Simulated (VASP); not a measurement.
**Cd2Ni under several levels and settings**

How do the results for Cd2Ni move with the method? The steps: rough relaxation of the start cell, second relaxation, reference run, total energy, forces and stress (LDA + U + SOC, through ASE), electric field gradients (optPBE-vdW), relaxation driven by ASE (PBEsol + D3) and relaxing cell and atoms (BLYP, through ASE), changed input. The cell is invented: other elements were put on sites of a known structure type. It may not be a known or stable phase. Left out of this account: 1 further run (relaxation: it ended without a result to show).

Main program and level: VASP 6.6.1; PBE, spin-polarised from a ferromagnetic start (one magnetic atom a cell); plane waves and PAW (Cd, Ni), in the first sound run; inputs show where later runs differ.

Most raw output is cut from this account.

**1. Starting point**

Before any relaxation, the start is as follows. It takes space group P6/mmm (No. 191, hexagonal). The conventional cell has a = 4.534 Å, b = 4.534 Å, c = 3.206 Å, α = 90.00°, β = 90.00°, γ = 120.00°. Nearest to Cd lie 3 Cd at 2.62 Å and 6 Ni at 3.07 Å. Nearest to Ni lie 12 Cd at 3.07 Å and 2 Ni at 3.21 Å. Farther neighbours are not listed.

Coordinates:

```xyz
3
Lattice="4.5335 0.0000 0.0000 -2.2668 3.9261 0.0000 0.0000 0.0000 3.2055" Properties=species:S:1:pos:R:3 pbc="T T T"
Cd    0.0000    2.6174    1.6028
Cd    2.2668    1.3087    1.6028
Ni    0.0000    0.0000    0.0000
```

**2. Rough relaxation of the start cell**

The start is only an estimate, so a cheap relaxation brings it near a minimum before any careful run. PBE, the usual starting point, adds the gradient of the density.

File INCAR:

```
SYSTEM = Cd2Ni
PREC = Normal
ENCUT = 400
EDIFF = 1E-05
NELM = 60
ISMEAR = -1
SIGMA = 0.05
LREAL = .FALSE.
ALGO = Fast
GGA = PE
NBANDS = 24
ISPIN = 2
MAGMOM = 0 0 1
LMAXMIX = 4
LORBIT = 11
LWAVE = .FALSE.
LCHARG = .FALSE.
IBRION = 2
NSW = 40
ISIF = 3
EDIFFG = -0.04
```

File POSCAR:

```
Cd2Ni
1.0
    4.5335227100      0.0000000000      0.0000000000
   -2.2667613600      3.9261458400      0.0000000000
    0.0000000000      0.0000000000      3.2055296000
Cd Ni
2 1
Direct
    0.3333333300      0.6666666700      0.5000000000
    0.6666666700      0.3333333300      0.5000000000
    0.0000000000      0.0000000000      0.0000000000
```

File KPOINTS:

```
Automatic mesh
0
Gamma
4 4 5
0 0 0
```

PAW data sets: Cd and Ni (PBE family, release 64).

Run with:

```
$ mpirun -np 1 vasp_std
```

Elapsed: 52 s, on 1 MPI rank of AMD EPYC 7R43, shared host; peak memory 0.1 GiB.

The moments of the start collapse, so the state is non-magnetic; other starts or orders were not tried. The k-mesh is coarse for a metal. LASPH is off, so gradient terms of the non-spherical density inside the spheres are left out; for open d or f shells this can shift gaps and moments. This relaxation is a rough one on cheap settings, only to bring the start near its minimum. The run keeps the 24 symmetry operations of its start, so it cannot find a distortion of lower symmetry.

The steps of the relaxation:

```csv
step,energy less that of the first step (eV),largest force (eV/Å),pressure (GPa),volume (Å³)
1,0.0000,0.0000,-1.77,57.06
2,-0.2526,0.0000,-2.24,55.21
3,-0.3284,0.0000,-0.49,53.36
4,-0.3312,0.0000,-0.98,53.67
5,-0.3312,0.0000,-0.06,53.60
6,-0.3318,0.0000,0.15,53.53
```

```csv
"conventional cell, symmetrised",before,after,change
a (Å),4.534,4.666,+2.9 %
b (Å),4.534,4.666,+2.9 %
c (Å),3.206,2.840,-11.4 %
volume (Å³/atom),19.02,17.84,-6.2 %
```

The relaxed structure:

```xyz
3
Lattice="4.6657 0.0000 0.0000 -2.3328 4.0406 0.0000 0.0000 0.0000 2.8397" Properties=species:S:1:pos:R:3 pbc="T T T"
Cd    0.0000    2.6937    1.4198
Cd    2.3328    1.3469    1.4198
Ni    0.0000    0.0000    0.0000
```

This step gave:

```
electrons                       : 34
bands                           : 24
irreducible k-points            : 12
symmetry operations             : 24
free energy (TOTEN)             : -6.254 eV
energy at zero smearing         : -6.246 eV
Fermi energy                    : 4.127 eV
pressure                        : 0.1475 GPa
metallic                        : yes
SCF cycles over all ionic steps : 52
```

The spin moment in the PAW sphere vanishes on all atoms.

It ends with forces that vanish by symmetry and a pressure of 0.15 GPa.

**3. Second relaxation**

The basis stayed that of the start cell while the cell moved. A rerun from the cell reached resets it; the error of the finite cutoff stays. The mesh changes with the cell too.

INCAR is that of step 2.

File POSCAR:

```
Cd2Ni
1.0
    4.6656859012     -0.0000000002      0.0000000000
   -2.3328429559      4.0406025215      0.0000000000
    0.0000000000      0.0000000000      2.8396536287
Cd Ni
2 1
Direct
    0.3333333300      0.6666666700      0.5000000000
    0.6666666700      0.3333333300      0.5000000000
    0.0000000000      0.0000000000      0.0000000000
```

File KPOINTS:

```
Automatic mesh
0
Gamma
4 4 6
0 0 0
```

Run with:

```
$ mpirun -np 1 vasp_std
```

Wall time 39 s (1 MPI rank); peak memory 0.11 GiB.

Step by step:

```csv
step,energy less that of the first step (eV),largest force (eV/Å),pressure (GPa),volume (Å³)
1,0.0000,0.0000,-0.38,53.53
2,-0.0017,0.0000,0.80,53.20
3,-0.0017,0.0000,-0.15,53.27
```

```csv
"conventional cell, symmetrised",before,after,change
a (Å),4.666,4.648,-0.4 %
b (Å),4.666,4.648,-0.4 %
c (Å),2.840,2.847,+0.3 %
volume (Å³/atom),17.84,17.76,-0.5 %
```

Final coordinates:

```
Cd Ni
1.0
     4.64801    0.00000    0.00000
    -2.32401    4.02530    0.00000
     0.00000    0.00000    2.84694
Cd Ni
2 1
Direct
  0.33333 0.66667 0.50000
  0.66667 0.33333 0.50000
  0.00000 0.00000 0.00000
```

Numbers from this step:

```yaml
irreducible_k_points: 16
free_energy_toten: -6.285 eV
energy_at_zero_smearing: -6.275 eV
fermi_energy: 4.028 eV
pressure: -0.1487 GPa
moment_of_the_cell_from_the_last_line_of_the_log: 0 μB
scf_cycles_over_all_ionic_steps: 26
```

It ends with forces that vanish by symmetry and a pressure of -0.15 GPa.

**4. Reference run**

A single point gives energy, forces and stress at these settings.

File INCAR:

```
SYSTEM = Cd2Ni
PREC = Accurate
ENCUT = 400
EDIFF = 1E-06
NELM = 100
ISMEAR = -1
SIGMA = 0.05
LREAL = .FALSE.
ALGO = Normal
GGA = PE
NBANDS = 24
ISPIN = 2
MAGMOM = 0 0 1
LMAXMIX = 4
LORBIT = 11
LWAVE = .FALSE.
LCHARG = .FALSE.
ISIF = 2
```

File POSCAR:

```
Cd2Ni
1.0
    4.6480122640     -0.0000000002      0.0000000000
   -2.3240061373      4.0252967027      0.0000000000
    0.0000000000      0.0000000000      2.8469430143
Cd Ni
2 1
Direct
    0.3333333300      0.6666666700      0.5000000000
    0.6666666700      0.3333333300      0.5000000000
    0.0000000000      0.0000000000      0.0000000000
```

File KPOINTS:

```
Automatic mesh
0
Gamma
6 6 8
0 0 0
```

Run with:

```
$ mpirun -np 1 vasp_std
```

Run time: 90 s. Hardware: 1 MPI rank; peak memory 0.15 GiB.

Numbers from this step:

```yaml
scf_cycles: 13
irreducible_k_points: 35
free_energy_toten: -6.301 eV
energy_at_zero_smearing: -6.294 eV
fermi_energy: 4.009 eV
pressure: -0.3869 GPa
```

At these settings, which differ from those of the relaxation, the cell is under a tension of 0.4 GPa.

**5. Total energy, forces and stress (LDA + U + SOC, through ASE)**

This step: LDA, DFT+U (Ni d 4 eV), spin-orbit coupling, spin-polarised from a ferromagnetic start; plane waves and PAW (Cd, Ni); invented cell (VASP 6.6.1).

A single point gives energy, forces and stress at these settings. LDA, the lowest rung, knows the local density alone. Spin-orbit coupling needs spinors and the noncollinear program, where each band holds one electron. A Hubbard U penalises fractional filling of the localised shell, which semilocal functionals favour.

File run.py:

```python
import numpy as np
from ase.calculators.vasp import Vasp
from ase import Atoms
from ase.dft.bandgap import bandgap

atoms = Atoms(['Cd', 'Cd', 'Ni'],
              cell=[[4.64801226, -0.0, 0.0], [-2.32400614, 4.0252967, -0.0], [-0.0, 0.0, 2.84694301]],
              scaled_positions=[[0.33333333, 0.66666667, 0.5], [0.66666667, 0.33333333, 0.5], [0.0, 0.0, 0.0]],
              pbc=True)

calc = Vasp(
    xc='lda',
    pp='LDA',
    prec='Accurate',
    encut=400,
    ediff=1e-06,
    nelm=100,
    ismear=1,
    sigma=0.2,
    lreal=False,
    algo='Normal',
    lnoncollinear=True,
    nbands=46,
    gga_compat=False,
    lasph=True,
    lsorbit=True,
    lorbmom=True,
    isym=-1,
    ldau=True,
    ldautype=2,
    ldaul=[-1, 2],
    ldauu=[0.0, 4.0],
    ldauj=[0.0, 0.0],
    ldauprint=1,
    lmaxmix=4,
    lorbit=11,
    lwave=False,
    lcharg=False,
    isif=2,
    pp_version='64',
    setups={'Cd': '', 'Ni': ''},
    kpts=(5, 5, 6),
    gamma=True,
    txt='vasp.out',
    custom={'MAGMOM': '0 0 0 0 0 0 0.707 0.707 0'},
)
atoms.calc = calc

print("energy (eV):", round(atoms.get_potential_energy(), 6))
print("Fermi level (eV):", round(calc.get_fermi_level(), 4))
print("forces (eV/A):")
print(np.round(atoms.get_forces(), 4))
print("stress (GPa, Voigt, tension positive):", np.round(atoms.get_stress() * 160.21766, 3))
gap, p1, p2 = bandgap(calc, direct=False)
print("gap on the mesh (eV):", round(gap, 4))
```

Potentials, in the order of the species: Cd and Ni (LDA family, release 64).

Run with:

```
$ export ASE_VASP_COMMAND="mpirun -np 1 vasp_ncl"
$ python run.py
```

Run time: 15 min. Hardware: 1 MPI rank; peak memory 0.4 GiB.

The cell holds one magnetic atom, so no antiferromagnetic order fits into it. A U on the itinerant d states of such a compound is hard to justify; it moves the bands at the Fermi level. At this level the cell is under a tension of 10.5 GPa, so at these settings it is away from equilibrium.

This step gave:

```yaml
scf_cycles: 19
bands: 46
irreducible_k_points: 150
free_energy_toten: -6.421 eV
energy_at_zero_smearing: -6.422 eV
fermi_energy: 3.664 eV
pressure: -10.50 GPa
moment_of_the_cell_from_the_last_line_of_the_log: 0.02950, 0.02965, 1.47e-5 μB
```

Spin moment in the PAW sphere by atom:

```csv
atom,x (μB),y (μB),z (μB),size
Cd1,-0.0010,-0.0010,0.0000,0.0014
Cd2,-0.0010,-0.0010,0.0000,0.0014
Ni3,0.0350,0.0350,0.0000,0.0495
```

Orbital moment by atom:

```csv
atom,x (μB),y (μB),z (μB),size
Cd1,0.0000,0.0000,0.0000,0.0000
Cd2,0.0000,0.0000,0.0000,0.0000
Ni3,0.0100,0.0110,0.0000,0.0149
```

On-site spin-orbit energy by atom:

```csv
atom,on-site spin-orbit energy (eV)
Cd1,-0.0661
Cd2,-0.0661
Ni3,-0.0218
```

The pressure is -10.50 GPa and the largest force 0.000 eV/Å, so the cell is not at a minimum at these settings.

**6. Electric field gradients (optPBE-vdW)**

This step: optPBE-vdW, spin-polarised from a ferromagnetic start (one magnetic atom a cell); plane waves and PAW (Cd, Ni); invented cell (VASP 6.6.1).

Field gradients probe how far the charge around each nucleus departs from cubic symmetry; LASPH keeps the non-spherical terms inside the spheres. optPBE-vdW pairs nonlocal correlation with a PBE-like exchange and tends to long distances. LUSE_VDW switches on a nonlocal correlation term for dispersion.

File INCAR:

```
SYSTEM = Cd2Ni
PREC = Accurate
ENCUT = 400
EDIFF = 1E-07
NELM = 100
ISMEAR = 1
SIGMA = 0.1
LREAL = .FALSE.
ALGO = Normal
GGA = OR
AGGAC = 0
LUSE_VDW = .TRUE.
LASPH = .TRUE.
NBANDS = 24
ISPIN = 2
MAGMOM = 0 0 1
LMAXMIX = 4
LORBIT = 11
LWAVE = .FALSE.
LCHARG = .FALSE.
LEFG = .TRUE.
```

POSCAR is that of step 4.

KPOINTS is that of step 4.

The projector-augmented-wave data sets are Cd and Ni (PBE family, release 64).

Run with:

```
$ mpirun -np 1 vasp_std
```

Wall time 2.1 min (1 MPI rank); peak memory 0.3 GiB.

The PAW data sets were made with PBE, which is usual practice but a small mismatch for other functionals.

Numbers from this step:

- SCF cycles: 16
- bands: 24
- irreducible k-points: 35
- free energy (TOTEN): 3.605 eV
- energy at zero smearing: 3.606 eV
- Fermi energy: 3.987 eV
- pressure: 0.6364 GPa

Electric field gradients, by row:

```csv
atom,Vxx (V/Å²),Vyy (V/Å²),Vzz (V/Å²),asymmetry
Cd1,-23.31,-23.3,46.61,0
Cd2,-23.31,-23.3,46.61,0
Ni3,2.848,2.831,-5.679,0.003
```

At these settings, which differ from those of the relaxation, the cell is under a pressure of 0.6 GPa.

**7. Relaxation driven by ASE (PBEsol + D3)**

This step: PBEsol with D3, spin-polarised from a ferromagnetic start (one magnetic atom a cell); plane waves and PAW (Cd, Ni); invented cell (VASP 6.6.1).

Here ASE drives the relaxation and calls VASP for forces and stress at each step. PBEsol restores the gradient expansion of exchange and is tuned for the cells of solids. A dispersion term adds the long-range attraction that semilocal functionals lack. D3 makes the C6 coefficients depend on coordination; zero damping switches the term off at short range.

File run.py:

```python
import numpy as np
from ase.calculators.vasp import Vasp
from ase.io import read
from ase.optimize import BFGS
from ase.filters import FrechetCellFilter

atoms = read('Cd2Ni.cif')

calc = Vasp(
    xc='pbesol',
    pp='PBE',
    prec='Accurate',
    encut=400,
    ediff=1e-06,
    nelm=100,
    ismear=0,
    sigma=0.01,
    lreal=False,
    algo='Normal',
    ivdw=11,
    nbands=24,
    ispin=2,
    lmaxmix=4,
    lorbit=11,
    lwave=False,
    lcharg=False,
    isif=2,
    pp_version='54',
    setups={'Cd': '', 'Ni': ''},
    kpts=(6, 6, 8),
    gamma=True,
    txt='vasp.out',
    magmom=[0.0, 0.0, 1.0],
)
atoms.calc = calc

BFGS(FrechetCellFilter(atoms)).run(fmax=0.02, steps=30)
print("cell (A, degrees):", np.round(atoms.cell.cellpar(), 4))
print("volume (A^3):", round(atoms.get_volume(), 4))
print("energy (eV):", round(atoms.get_potential_energy(), 6))
print("Fermi level (eV):", round(calc.get_fermi_level(), 4))
print("forces (eV/A):")
print(np.round(atoms.get_forces(), 4))
print("stress (GPa, Voigt, tension positive):", np.round(atoms.get_stress() * 160.21766, 3))
print("magnetic moment (muB):", round(atoms.get_magnetic_moment(), 3))
```

File Cd2Ni.cif:

```cif
data_Cd2Ni
_cell_length_a 4.64801226
_cell_length_b 4.64801227
_cell_length_c 2.84694301
_cell_angle_alpha 90.00000000
_cell_angle_beta 90.00000000
_cell_angle_gamma 120.00000003
_space_group_name_H-M_alt 'P1'
_space_group_name_Hall 'P 1'
_space_group_IT_number 1
loop_
_space_group_symop_operation_xyz
'x,y,z'
loop_
_atom_site_label
_atom_site_type_symbol
_atom_site_symmetry_multiplicity
_atom_site_Wyckoff_symbol
_atom_site_fract_x
_atom_site_fract_y
_atom_site_fract_z
_atom_site_occupancy
Cd1 Cd 1 a 0.3333333300 0.6666666700 0.5000000000 1
Cd2 Cd 1 a 0.6666666700 0.3333333300 0.5000000000 1
Ni1 Ni 1 a 0.0000000000 0.0000000000 0.0000000000 1
```

PAW data sets: Cd and Ni (PBE family, release 54).

Run with:

```
$ export ASE_VASP_COMMAND="mpirun -np 1 vasp_std"
$ python run.py
```

The job ended after 8.9 min (1 MPI rank; peak memory 0.15 GiB).

This step gave:

| Quantity | Value |
| --- | --- |
| optimizer steps | 4 |
| volume after bfgs | 16.29 Å³/atom |

**8. Relaxing cell and atoms (BLYP, through ASE), changed input**

This step: BLYP, spin-polarised from a ferromagnetic start (one magnetic atom a cell); plane waves and PAW (Cd, Ni); invented cell (VASP 6.6.1).

Properties are meant for the cell that this level of theory prefers, so cell and atoms are relaxed first (ISIF = 3) until forces and stress are small; EDIFFG sets the threshold. BLYP comes from molecular chemistry and underbinds dense solids. Some settings are moved from the usual, to see what they do.

File run.py:

```python
import numpy as np
from ase.calculators.vasp import Vasp
from ase.io import read

atoms = read('Cd2Ni.cif')

calc = Vasp(
    xc='blyp',
    pp='PBE',
    prec='Accurate',
    encut=400,
    ediff=1e-06,
    nelm=100,
    ismear=0,
    sigma=0.1,
    lreal=False,
    algo='Normal',
    nbands=24,
    ispin=2,
    lmaxmix=4,
    lorbit=11,
    lwave=False,
    lcharg=False,
    ibrion=1,
    nsw=60,
    isif=3,
    ediffg=-0.01,
    potim=0.2,
    pp_version='64',
    setups={'Cd': '', 'Ni': ''},
    kpts=(6, 6, 8),
    gamma=False,
    txt='vasp.out',
    magmom=[0.0, 0.0, 1.0],
)
atoms.calc = calc

print("energy (eV):", round(atoms.get_potential_energy(), 6))
print("Fermi level (eV):", round(calc.get_fermi_level(), 4))
print("forces (eV/A):")
print(np.round(atoms.get_forces(), 4))
print("stress (GPa, Voigt, tension positive):", np.round(atoms.get_stress() * 160.21766, 3))
print("magnetic moment (muB):", round(atoms.get_magnetic_moment(), 3))
print("cell (A, degrees):", np.round(atoms.cell.cellpar(), 4))
print("volume (A^3):", round(atoms.get_volume(), 4))
print("positions:")
print(np.round(atoms.get_scaled_positions(), 5))
```

Cd2Ni.cif is that of step 7.

Potentials, in the order of the species: Cd and Ni (PBE family, release 64).

Wall time 5.9 min (1 MPI rank); peak memory 0.16 GiB.

The steps of the relaxation:

```csv
step,energy less that of the first step (eV),largest force (eV/Å),pressure (GPa),volume (Å³)
1,0.0000,0.0000,5.71,53.27
2,-0.0494,0.0000,2.38,55.24
3,-0.0620,0.0000,0.27,56.79
4,-0.0622,0.0000,0.03,56.99
5,-0.0622,0.0000,0.01,57.01
```

```csv
"conventional cell, symmetrised",before,after,change
a (Å),4.648,4.758,+2.4 %
b (Å),4.648,4.758,+2.4 %
c (Å),2.847,2.908,+2.1 %
volume (Å³/atom),17.76,19.00,+7.0 %
```

Final coordinates:

```
Cd Ni
1.0
     4.75799    0.00000    0.00000
    -2.37899    4.12054    0.00000
     0.00000    0.00000    2.90766
Cd Ni
2 1
Direct
  0.33333 0.66667 0.50000
  0.66667 0.33333 0.50000
  0.00000 0.00000 0.00000
```

Numbers from this step:

| Item | Value |
| --- | --- |
| irreducible k-points | 48 |
| free energy (TOTEN) | -4.095 eV |
| energy at zero smearing | -4.093 eV |
| Fermi energy | 4.014 eV |
| pressure | 0.01189 GPa |
| SCF cycles over all ionic steps | 46 |

It ends with forces that vanish by symmetry and a pressure of 0.01 GPa.

**9. What came out**

```yaml
pressure_pbe_6x6x8_mesh_ferromagnetic_start: -0.387 GPa
moment_of_the_cell_pbe_6x6x8_mesh_ferromagnetic_start: 0 μB
pressure_lda_u_soc_5x5x6_mesh_ferromagnetic_start: -10.5 GPa (xx, yy, zz: -11.47, -11.47, -8.56)
largest_field_gradient_vzz_optpbe_vdw_6x6x8_mesh_ferromagnetic_start: 46.61 V/Å² on Cd1
volume_after_bfgs_pbesol_d3_6x6x8_mesh_ferromagnetic_start: 16.3 Å³/atom
```

What this shows: Total energies from different functionals or data sets have different zeros and can't be compared. Second relaxation: The cell shrank by 0.5 % in volume. Total energy, forces and stress (LDA + U + SOC, through ASE): Of the spin moment in the PAW sphere by atom, the largest in size is 0.0495 μB, on Ni3. Total energy, forces and stress (LDA + U + SOC, through ASE): Of the orbital moment by atom, the largest in size is 0.0149 μB, on Ni3. Total energy, forces and stress (LDA + U + SOC, through ASE): Of the on-site spin-orbit energy by atom, the largest in size is -0.0661 eV, on Cd1; means by element: Cd -0.0661, Ni -0.0218. Relaxing cell and atoms (BLYP, through ASE), changed input: The cell grew by 7.0 % in volume. The k-sampling is coarse for a metal, so the Fermi level, moments, pressures and the shape of the cell carry errors. Only the typed magnetic starts were tried, so the magnetic ground state may differ and with it the other results. In such a metal, moments, volume and the states at the Fermi level hinge on the chosen U. No search among competing phases was made. All values are for a static lattice at zero temperature.

[Lines on the potential files, build, host, timing and source positions are cut from VASP's logs without a mark.]

[Logs are printed without paths, hosts, clocks, repeated set-up lines and the standing remarks that a program may print on its own settings, such as how far it seeks lower states.]

[Hosts, paths, dates, database ids (printed as entryN), source tags and the programs' standing remarks are cut or masked in the printed files.]

[A measured line is paired with the nearest computed mode of its activity, which favours agreement.]

[In band tables of VASP the shares of atoms and orbitals are scaled to a sum of 1 inside the atoms' spheres.]
